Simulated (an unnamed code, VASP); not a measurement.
## TaSe2: VASP beside the unnamed code

Aim: how closely do two programs agree when they are given the same cell, functional and k mesh?

Method: plane waves, with VASP 6.6.1 beside it; zone-centre phonons at PBE, in the unnamed code.

## Step 1: Starting point

It takes space group P6_3/mmc (No. 194, hexagonal). The conventional cell has a = 3.472 Å, b = 3.472 Å, c = 14.214 Å, α = 90.00°, β = 90.00°, γ = 120.00°. Nearest to Ta lie 6 Se at 2.61 Å. Se has 3 Ta at 2.61 Å nearest. Farther neighbours and most contacts between anions are not listed.

Coordinates:

```cif
data_structure
_symmetry_space_group_name_H-M 'P 1'
_symmetry_Int_Tables_number 1
_cell_length_a 3.4723
_cell_length_b 3.4723
_cell_length_c 14.2145
_cell_angle_alpha 90.000
_cell_angle_beta 90.000
_cell_angle_gamma 120.000
_cell_volume 148.42
loop_
_atom_site_label
_atom_site_type_symbol
_atom_site_fract_x
_atom_site_fract_y
_atom_site_fract_z
_atom_site_occupancy
Ta1 Ta 0.00000 0.00000 0.75000 1
Ta2 Ta 0.00000 0.00000 0.25000 1
Se3 Se 0.66667 0.33333 0.86802 1
Se4 Se 0.33333 0.66667 0.36802 1
Se5 Se 0.66667 0.33333 0.63198 1
Se6 Se 0.33333 0.66667 0.13198 1
```

## Step 2: VASP: zone-centre phonons, PBE

Second derivatives magnify differences that forces hide, and they need a tight electronic threshold.

Lines of VASP's logs that name or quote its potential files are left out.

File INCAR:

```
SYSTEM = TaSe2
PREC = Accurate
ENCUT = 450
EDIFF = 1E-08
NELM = 100
ISMEAR = 1
SIGMA = 0.15
LREAL = .FALSE.
ALGO = Normal
GGA = PE
NBANDS = 29
LASPH = .TRUE.
LORBIT = 11
LWAVE = .FALSE.
LCHARG = .FALSE.
KPAR = 8
IBRION = 6
NFREE = 2
POTIM = 0.015
NSW = 1
ISIF = 2
```

File POSCAR:

```
TaSe2
1.0
    3.4722669893      0.0000000000      0.0000000000
   -1.7361334947      3.0070714215      0.0000000000
    0.0000000000      0.0000000000     14.2144672794
Ta Se
2 4
Direct
    0.0000000000      0.0000000000      0.7500000000
    0.0000000000      0.0000000000      0.2500000000
    0.6666666667      0.3333333333      0.8680181785
    0.3333333333      0.6666666667      0.3680181785
    0.6666666667      0.3333333333      0.6319818215
    0.3333333333      0.6666666667      0.1319818215
```

File KPOINTS:

```
Automatic mesh
0
Gamma
12 12 4
0 0 0
```

Potentials, in the order of the species: Ta_pv and Se (PBE family, release 64).

Command:

```bash
> mpirun -np 8 vasp_std
```

Numbers of over 12 decimals in the logs are rounded to 6 here.

The log of the run:

```text
[banner, memory and clock lines left out]
running    8 mpi-ranks, on    1 nodes
 distrk:  each k-point on    1 cores,    8 groups
 distr:  one band on    1 cores,    1 groups

 POSCAR found type information on POSCAR TaSe
 POSCAR found :  2 types and       6 ions
|                                                                             |
|           W    W    AA    RRRRR   N    N  II  N    N   GGGG   !!!           |
|           W    W   A  A   R    R  NN   N  II  NN   N  G    G  !!!           |
|           W    W  A    A  R    R  N N  N  II  N N  N  G       !!!           |
|           W WW W  AAAAAA  RRRRR   N  N N  II  N  N N  G  GGG   !            |
|           WW  WW  A    A  R   R   N   NN  II  N   NN  G    G                |
|           W    W  A    A  R    R  N    N  II  N    N   GGGG   !!!           |
|                                                                             |
|     For optimal performance we recommend to set                             |
|       NCORE = 2 up to number-of-cores-per-socket                            |
|     NCORE specifies how many cores store one orbital (NPAR=cpu/NCORE).      |
|     This setting can greatly improve the performance of VASP for DFT.       |
|     The default, NCORE=1 might be grossly inefficient on modern             |
|     multi-core architectures or massively parallel machines. Do your        |
|     Unfortunately you need to use the default for GW and RPA                |
|     calculations (for HF NCORE is supported but not extensively tested      |
|     yet).                                                                   |
|                                                                             |

 LDA part: xc-table for (Slater+PW92), standard interpolation
 POSCAR, INCAR and KPOINTS ok, starting setup
 FFT: planning ... GRIDC
 FFT: planning ... GRID_SOFT
 FFT: planning ... GRID
 WAVECAR not read
 entering main loop
       N       E                     dE             d eps       ncg     rms          rms(c)
DAV:   1     0.312075498787E+03    0.31208E+03   -0.21265E+04  3650   0.128E+03
DAV:   2    -0.246224064112E+02   -0.33670E+03   -0.32705E+03  4097   0.305E+02
DAV:   3    -0.444536033213E+02   -0.19831E+02   -0.19523E+02  4105   0.686E+01
DAV:   4    -0.449336863169E+02   -0.48008E+00   -0.47610E+00  4164   0.105E+01
DAV:   5    -0.449454306515E+02   -0.11744E-01   -0.11717E-01  4270   0.149E+00    0.206E+01
DAV:   6    -0.428049213659E+02    0.21405E+01   -0.10544E+01  3942   0.160E+01    0.961E+00
DAV:   7    -0.425744253069E+02    0.23050E+00   -0.22256E+00  4010   0.623E+00    0.375E+00
DAV:   8    -0.425295759575E+02    0.44849E-01   -0.26567E-01  4274   0.287E+00    0.631E-01
DAV:   9    -0.425291323190E+02    0.44364E-03   -0.21050E-02  4399   0.699E-01    0.279E-01
DAV:  10    -0.425292827571E+02   -0.15044E-03   -0.93205E-03  4381   0.519E-01    0.106E-01
DAV:  11    -0.425293014671E+02   -0.18710E-04   -0.16500E-03  4284   0.213E-01    0.602E-02
DAV:  12    -0.425293477194E+02   -0.46252E-04   -0.36702E-04  4542   0.999E-02    0.196E-02
DAV:  13    -0.425293551617E+02   -0.74422E-05   -0.29297E-05  4451   0.325E-02    0.349E-03
DAV:  14    -0.425293577268E+02   -0.25651E-05   -0.44783E-06  3856   0.115E-02    0.302E-03
DAV:  15    -0.425293578212E+02   -0.94413E-07   -0.71863E-07  3906   0.466E-03    0.151E-03
DAV:  16    -0.425293579420E+02   -0.12086E-06   -0.31222E-08  3592   0.810E-04    0.196E-04
DAV:  17    -0.425293579297E+02    0.12352E-07   -0.58384E-09  2605   0.410E-04    0.151E-04
DAV:  18    -0.425293579456E+02   -0.15969E-07   -0.79783E-10  2503   0.151E-04    0.254E-05
DAV:  19    -0.425293579436E+02    0.20382E-08   -0.18242E-10  2493   0.607E-05
   1 F= -.42529358E+02 E0= -.42529253E+02  d E =-.315035E-03
[...]
3 F= -.42527961E+02 E0= -.42527826E+02  d E =-.403869E-03
[...]
4 F= -.42527173E+02 E0= -.42527061E+02  d E =-.335524E-03
[...]
5 F= -.42527173E+02 E0= -.42527061E+02  d E =-.335516E-03
[...]
6 F= -.42528730E+02 E0= -.42528617E+02  d E =-.340909E-03
[...]
7 F= -.42528730E+02 E0= -.42528617E+02  d E =-.340912E-03
[...]
8 F= -.42527921E+02 E0= -.42527781E+02  d E =-.420101E-03
 Finite differences progress:
  Degree of freedom:   4/  4
  Displacement:        1/  2
  Total:               7/  8
 bond charge predicted
       N       E                     dE             d eps       ncg     rms          rms(c)
DAV:   1    -0.425258465522E+02    0.20748E-02   -0.73065E-01  4102   0.306E+00    0.451E-01
DAV:   2    -0.425363675932E+02   -0.10521E-01   -0.11315E-01  4716   0.912E-01    0.507E-01
DAV:   3    -0.425286511126E+02    0.77165E-02   -0.10724E-01  5181   0.567E-01    0.219E-01
DAV:   4    -0.425279777859E+02    0.67333E-03   -0.46140E-03  4763   0.173E-01    0.993E-02
DAV:   5    -0.425279801911E+02   -0.24052E-05   -0.30196E-04  4908   0.807E-02    0.266E-02
DAV:   6    -0.425279783635E+02    0.18276E-05   -0.39364E-05  5141   0.279E-02    0.147E-02
DAV:   7    -0.425279769331E+02    0.14304E-05   -0.53532E-06  5072   0.112E-02    0.799E-03
DAV:   8    -0.425279764641E+02    0.46906E-06   -0.33996E-06  4625   0.733E-03    0.167E-03
DAV:   9    -0.425279764637E+02    0.33242E-09   -0.26658E-07  4694   0.223E-03    0.130E-03
DAV:  10    -0.425279764629E+02    0.86220E-09   -0.33056E-08  4052   0.804E-04
   9 F= -.42527976E+02 E0= -.42527894E+02  d E =-.247374E-03
 Finite differences progress:
  Degree of freedom:   4/  4
  Displacement:        2/  2
  Total:               8/  8
```

From OUTCAR (step 2):

```text
ion  position               nearest neighbor table
   1  0.000  0.000  0.750-   3 2.61   5 2.61   3 2.61   5 2.61   3 2.61   5 2.61
   2  0.000  0.000  0.250-   4 2.61   6 2.61   4 2.61   6 2.61   4 2.61   6 2.61
   3  0.667  0.333  0.868-   1 2.61   1 2.61   1 2.61
   4  0.333  0.667  0.368-   2 2.61   2 2.61   2 2.61
   5  0.667  0.333  0.632-   1 2.61   1 2.61   1 2.61
   6  0.333  0.667  0.132-   2 2.61   2 2.61   2 2.61

  LATTYP: Found a hexagonal cell.
 ALAT       =     3.4722669893
 C/A-ratio  =     4.0937137965

 Subroutine GETGRP returns: Found 24 space group operations
 (whereof 12 operations were pure point group operations)

The static configuration has the point symmetry D_3d.
 The point group associated with its full space group is D_6h.

 Found     57 irreducible k-points:

   k-points           NKPTS =     57   k-points in BZ     NKDIM =     57   number of bands    NBANDS=     29

   dimension x,y,z NGX =    24 NGY =   24 NGZ =   98
   dimension x,y,z NGXF=    48 NGYF=   48 NGZF=  196

   ENCUT  =  450.0 eV  33.07 Ry    5.75 a.u.   6.01  6.01 24.59*2*pi/ulx,y,z

   NELECT =      46.0000    total number of electrons

 k-points in reciprocal lattice and weights: Automatic mesh
   0.00000000  0.00000000  0.00000000       0.002
   0.08333333  0.00000000  0.00000000       0.010
   0.16666667  0.00000000  0.00000000       0.010
   0.25000000  0.00000000  0.00000000       0.010
   0.33333333  0.00000000  0.00000000       0.010
   0.41666667 -0.00000000  0.00000000       0.010
   0.50000000  0.00000000  0.00000000       0.005
   0.08333333  0.08333333  0.00000000       0.010
   0.16666667  0.08333333  0.00000000       0.021
[...]
0.33333333  0.25000000  0.50000000       0.021
   0.33333333  0.33333333  0.50000000       0.003

 average (electrostatic) potential at core
       1 -40.0978       2 -40.1121       3 -54.8741       4 -54.8628       5 -54.8517
       6 -54.8627

 E-fermi :   3.0145

 k-point     1 :       0.0000    0.0000    0.0000
  band No.  band energies     occupation
    ...
     18       2.1031      2.00000
     19       2.1031      2.00000
     20       2.1269      2.00000
     21       2.1269      2.00000
     22       2.1766      2.00000
     23       3.4395     -0.00046
     24       4.0666     -0.00000
     25       6.1423      0.00000
     26       6.1423      0.00000
     27       6.1995      0.00000
    ...

 k-point     2 :       0.0833    0.0000    0.0000
  band No.  band energies     occupation
    ...
     18       1.6085      2.00000
     19       1.9425      2.00000
     20       1.9698      2.00000
     21       2.0427      2.00000
     22       2.4268      2.00000
     23       3.4185     -0.00093
[...]
1.73613      1.00236     12.32342        -0.000000      0.000000      0.188318
     -0.00000      2.00471      5.23118        -0.000000      0.000000     -0.003370
      1.73613      1.00236      8.98328         0.000000     -0.000000     -0.038987
     -0.00000      2.00471      1.87605         0.000000      0.000000     -0.001743
 -----------------------------------------------------------------------------------
    total drift:                                0.000000      0.000000      0.000194

  FREE ENERGIE OF THE ION-ELECTRON SYSTEM (eV)
  ---------------------------------------------------
  free  energy   TOTEN  =       -42.5279764629 eV

  energy  without entropy=      -42.5277290884  energy(sigma->0) =      -42.52789400

 Eigenvectors and eigenvalues of the dynamical matrix
 ----------------------------------------------------

   1 f  =    7.626304 THz    47.917484 2PiTHz  254.386136 cm-1    31.539847 meV
             X         Y         Z           dx          dy          dz
      0.000000  0.000000 10.660850    -0.000000    0.000000    0.478652
      0.000000  0.000000  3.553617    -0.000000   -0.000000   -0.478652
      1.736133  1.002357 12.338416     0.000000   -0.000000   -0.368030
     -0.000000  2.004714  5.231182     0.000000    0.000000    0.368030
      1.736133  1.002357  8.983285     0.000000   -0.000000   -0.368030
     -0.000000  2.004714  1.876051     0.000000    0.000000    0.368030

   2 f  =    7.432394 THz    46.699109 2PiTHz  247.917981 cm-1    30.737898 meV
             X         Y         Z           dx          dy          dz
      0.000000  0.000000 10.660850    -0.000000    0.000000    0.482757
      0.000000  0.000000  3.553617     0.000000    0.000000    0.482757
      1.736133  1.002357 12.338416     0.000000   -0.000000   -0.365339
     -0.000000  2.004714  5.231182    -0.000000   -0.000000   -0.365339
      1.736133  1.002357  8.983285     0.000000   -0.000000   -0.365339
     -0.000000  2.004714  1.876051    -0.000000   -0.000000   -0.365339

   3 f  =    6.878137 THz    43.216610 2PiTHz  229.429959 cm-1    28.445677 meV
             X         Y         Z           dx          dy          dz
      0.000000  0.000000 10.660850    -0.000000    0.000000   -0.000000
      0.000000  0.000000  3.553617     0.000000    0.000000    0.000000
      1.736133  1.002357 12.338416     0.000000   -0.000000   -0.500000
     -0.000000  2.004714  5.231182    -0.000000   -0.000000   -0.500000
      1.736133  1.002357  8.983285     0.000000   -0.000000    0.500000
     -0.000000  2.004714  1.876051    -0.000000    0.000000    0.500000

   4 f  =    6.832050 THz    42.927033 2PiTHz  227.892642 cm-1    28.255074 meV
             X         Y         Z           dx          dy          dz
      0.000000  0.000000 10.660850     0.000000   -0.000000    0.000000
      0.000000  0.000000  3.553617     0.000000    0.000000    0.000000
      1.736133  1.002357 12.338416    -0.000000    0.000000    0.500000
     -0.000000  2.004714  5.231182    -0.000000   -0.000000   -0.500000
      1.736133  1.002357  8.983285    -0.000000    0.000000   -0.500000
     -0.000000  2.004714  1.876051    -0.000000   -0.000000    0.500000

   5 f  =    6.016505 THz    37.802816 2PiTHz  200.689006 cm-1    24.882254 meV
             X         Y         Z           dx          dy          dz
      0.000000  0.000000 10.660850    -0.198538    0.439783    0.000000
      0.000000  0.000000  3.553617    -0.198538    0.439783    0.000000
      1.736133  1.002357 12.338416     0.150387   -0.333122    0.000000
     -0.000000  2.004714  5.231182     0.150387   -0.333122   -0.000000
      1.736133  1.002357  8.983285     0.150387   -0.333122   -0.000000
     -0.000000  2.004714  1.876051     0.150387   -0.333122    0.000000

   6 f  =    6.016505 THz    37.802816 2PiTHz  200.689006 cm-1    24.882254 meV
             X         Y         Z           dx          dy          dz
      0.000000  0.000000 10.660850     0.439783    0.198538    0.000000
      0.000000  0.000000  3.553617     0.439783    0.198538   -0.000000
      1.736133  1.002357 12.338416    -0.333122   -0.150387   -0.000000
     -0.000000  2.004714  5.231182    -0.333122   -0.150387    0.000000
      1.736133  1.002357  8.983285    -0.333122   -0.150387    0.000000
     -0.000000  2.004714  1.876051    -0.333122   -0.150387   -0.000000

   7 f  =    5.991021 THz    37.642697 2PiTHz  199.838962 cm-1    24.776862 meV
             X         Y         Z           dx          dy          dz
      0.000000  0.000000 10.660850     0.198446   -0.439578   -0.000000
      0.000000  0.000000  3.553617    -0.198446    0.439578    0.000000
      1.736133  1.002357 12.338416    -0.150448    0.333257   -0.000000
     -0.000000  2.004714  5.231182     0.150448   -0.333257   -0.000000
      1.736133  1.002357  8.983285    -0.150448    0.333257    0.000000
     -0.000000  2.004714  1.876051     0.150448   -0.333257    0.000000

   8 f  =    5.991021 THz    37.642697 2PiTHz  199.838962 cm-1    24.776862 meV
             X         Y         Z           dx          dy          dz
      0.000000  0.000000 10.660850    -0.439578   -0.198446    0.000000
      0.000000  0.000000  3.553617     0.439578    0.198446   -0.000000
      1.736133  1.002357 12.338416     0.333257    0.150448    0.000000
     -0.000000  2.004714  5.231182    -0.333257   -0.150448    0.000000
      1.736133  1.002357  8.983285     0.333257    0.150448   -0.000000
     -0.000000  2.004714  1.876051    -0.333257   -0.150448   -0.000000

   9 f  =    3.913866 THz    24.591543 2PiTHz  130.552504 cm-1    16.186440 meV
             X         Y         Z           dx          dy          dz
      0.000000  0.000000 10.660850     0.000000   -0.000000   -0.000000
      0.000000  0.000000  3.553617     0.000000   -0.000000   -0.000000
      1.736133  1.002357 12.338416    -0.205728    0.455715    0.000000
     -0.000000  2.004714  5.231182     0.205728   -0.455715   -0.000000
      1.736133  1.002357  8.983285     0.205728   -0.455715   -0.000000
     -0.000000  2.004714  1.876051    -0.205728    0.455715   -0.000000

  10 f  =    3.913866 THz    24.591543 2PiTHz  130.552504 cm-1    16.186440 meV
             X         Y         Z           dx          dy          dz
      0.000000  0.000000 10.660850     0.000000   -0.000000   -0.000000
      0.000000  0.000000  3.553617     0.000000    0.000000   -0.000000
      1.736133  1.002357 12.338416    -0.455715   -0.205728   -0.000000
     -0.000000  2.004714  5.231182     0.455715    0.205728    0.000000
      1.736133  1.002357  8.983285     0.455715    0.205728   -0.000000
     -0.000000  2.004714  1.876051    -0.455715   -0.205728   -0.000000

  11 f  =    3.901994 THz    24.516951 2PiTHz  130.156507 cm-1    16.137343 meV
             X         Y         Z           dx          dy          dz
      0.000000  0.000000 10.660850     0.000000   -0.000000    0.000000
      0.000000  0.000000  3.553617     0.000000    0.000000    0.000000
      1.736133  1.002357 12.338416    -0.205732    0.455713    0.000000
     -0.000000  2.004714  5.231182    -0.205732    0.455713    0.000000
      1.736133  1.002357  8.983285     0.205732   -0.455713   -0.000000
     -0.000000  2.004714  1.876051     0.205732   -0.455713    0.000000

  12 f  =    3.901994 THz    24.516951 2PiTHz  130.156507 cm-1    16.137343 meV
             X         Y         Z           dx          dy          dz
      0.000000  0.000000 10.660850    -0.000000    0.000000    0.000000
      0.000000  0.000000  3.553617    -0.000000    0.000000   -0.000000
      1.736133  1.002357 12.338416     0.455713    0.205732   -0.000000
     -0.000000  2.004714  5.231182     0.455713    0.205732    0.000000
      1.736133  1.002357  8.983285    -0.455713   -0.205732    0.000000
     -0.000000  2.004714  1.876051    -0.455713   -0.205732   -0.000000

  13 f  =    0.370246 THz     2.326324 2PiTHz   12.350077 cm-1     1.531214 meV
             X         Y         Z           dx          dy          dz
      0.000000  0.000000 10.660850     0.000000    0.000000   -0.520473
      0.000000  0.000000  3.553617     0.000000   -0.000000    0.520473
      1.736133  1.002357 12.338416     0.000000    0.000000   -0.338458
     -0.000000  2.004714  5.231182     0.000000   -0.000000    0.338458
      1.736133  1.002357  8.983285     0.000000    0.000000   -0.338458
     -0.000000  2.004714  1.876051     0.000000   -0.000000    0.338458
    [... 42 further lines ...]
     -0.000000  2.004714  5.231182    -0.215153   -0.264807   -0.000000
      1.736133  1.002357  8.983285    -0.215153   -0.264807   -0.000000
     -0.000000  2.004714  1.876051    -0.215153   -0.264807   -0.000000

 ELASTIC MODULI CONTR FROM IONIC RELAXATION (kBar)
 Direction    XX          YY          ZZ          XY          YZ          ZX
 --------------------------------------------------------------------------------
 XX        -246.9243   -152.2958   -604.1151      0.0000      0.0000     -0.0000
 YY        -152.2958   -246.9243   -604.1151      0.0000     -0.0000      0.0000
 ZZ        -604.1151   -604.1151  -1828.3401      0.0000     -0.0000     -0.0000
 XY           0.0000      0.0000      0.0000    -47.3142     -0.0000      0.0000
 YZ           0.0000      0.0000     -0.0000      0.0000   -589.3578      0.0000
 ZX          -0.0000      0.0000     -0.0000     -0.0000      0.0000   -589.3561
 --------------------------------------------------------------------------------

 total charge
# of ion       s       p       d       tot
------------------------------------------
    1        0.287   6.175   2.271   8.733
    2        0.287   6.175   2.271   8.733
    3        1.469   2.366   0.051   3.885
    4        1.469   2.366   0.051   3.885
    5        1.469   2.366   0.051   3.885
    6        1.469   2.366   0.051   3.885
--------------------------------------------------
tot          6.448  21.815   4.745  33.008
```

CONTCAR:

```
TaSe2
   1.00000000000000
     3.4722669893000000    0.0000000000000000    0.0000000000000000
    -1.7361334947000000    3.0070714215000001    0.0000000000000000
     0.0000000000000000    0.0000000000000000   14.2144672794000009
  Ta              Se
     2     4
Direct
     0.0000000000000000    0.0000000000000000    0.7500000000000000
     0.0000000000000000    0.0000000000000000    0.2500000000000000
     0.6666666667000030    0.3333333332999971    0.8669629155974138
     0.3333333332999970    0.6666666667000030    0.3680181785000016
     0.6666666667000030    0.3333333332999970    0.6319818214999984
     0.3333333332999970    0.6666666667000030    0.1319818214999984
```

(Continued in part 2 of 2.)

[Lines on the potential files, build, host, timing and source positions are cut from VASP's logs without a mark.]

[Logs are printed without paths, hosts, clocks, repeated set-up lines and the standing remarks that a program may print on its own settings, such as how far it seeks lower states.]

[Hosts, paths, dates, database ids (printed as entryN), source tags and the programs' standing remarks are cut or masked in the printed files.]
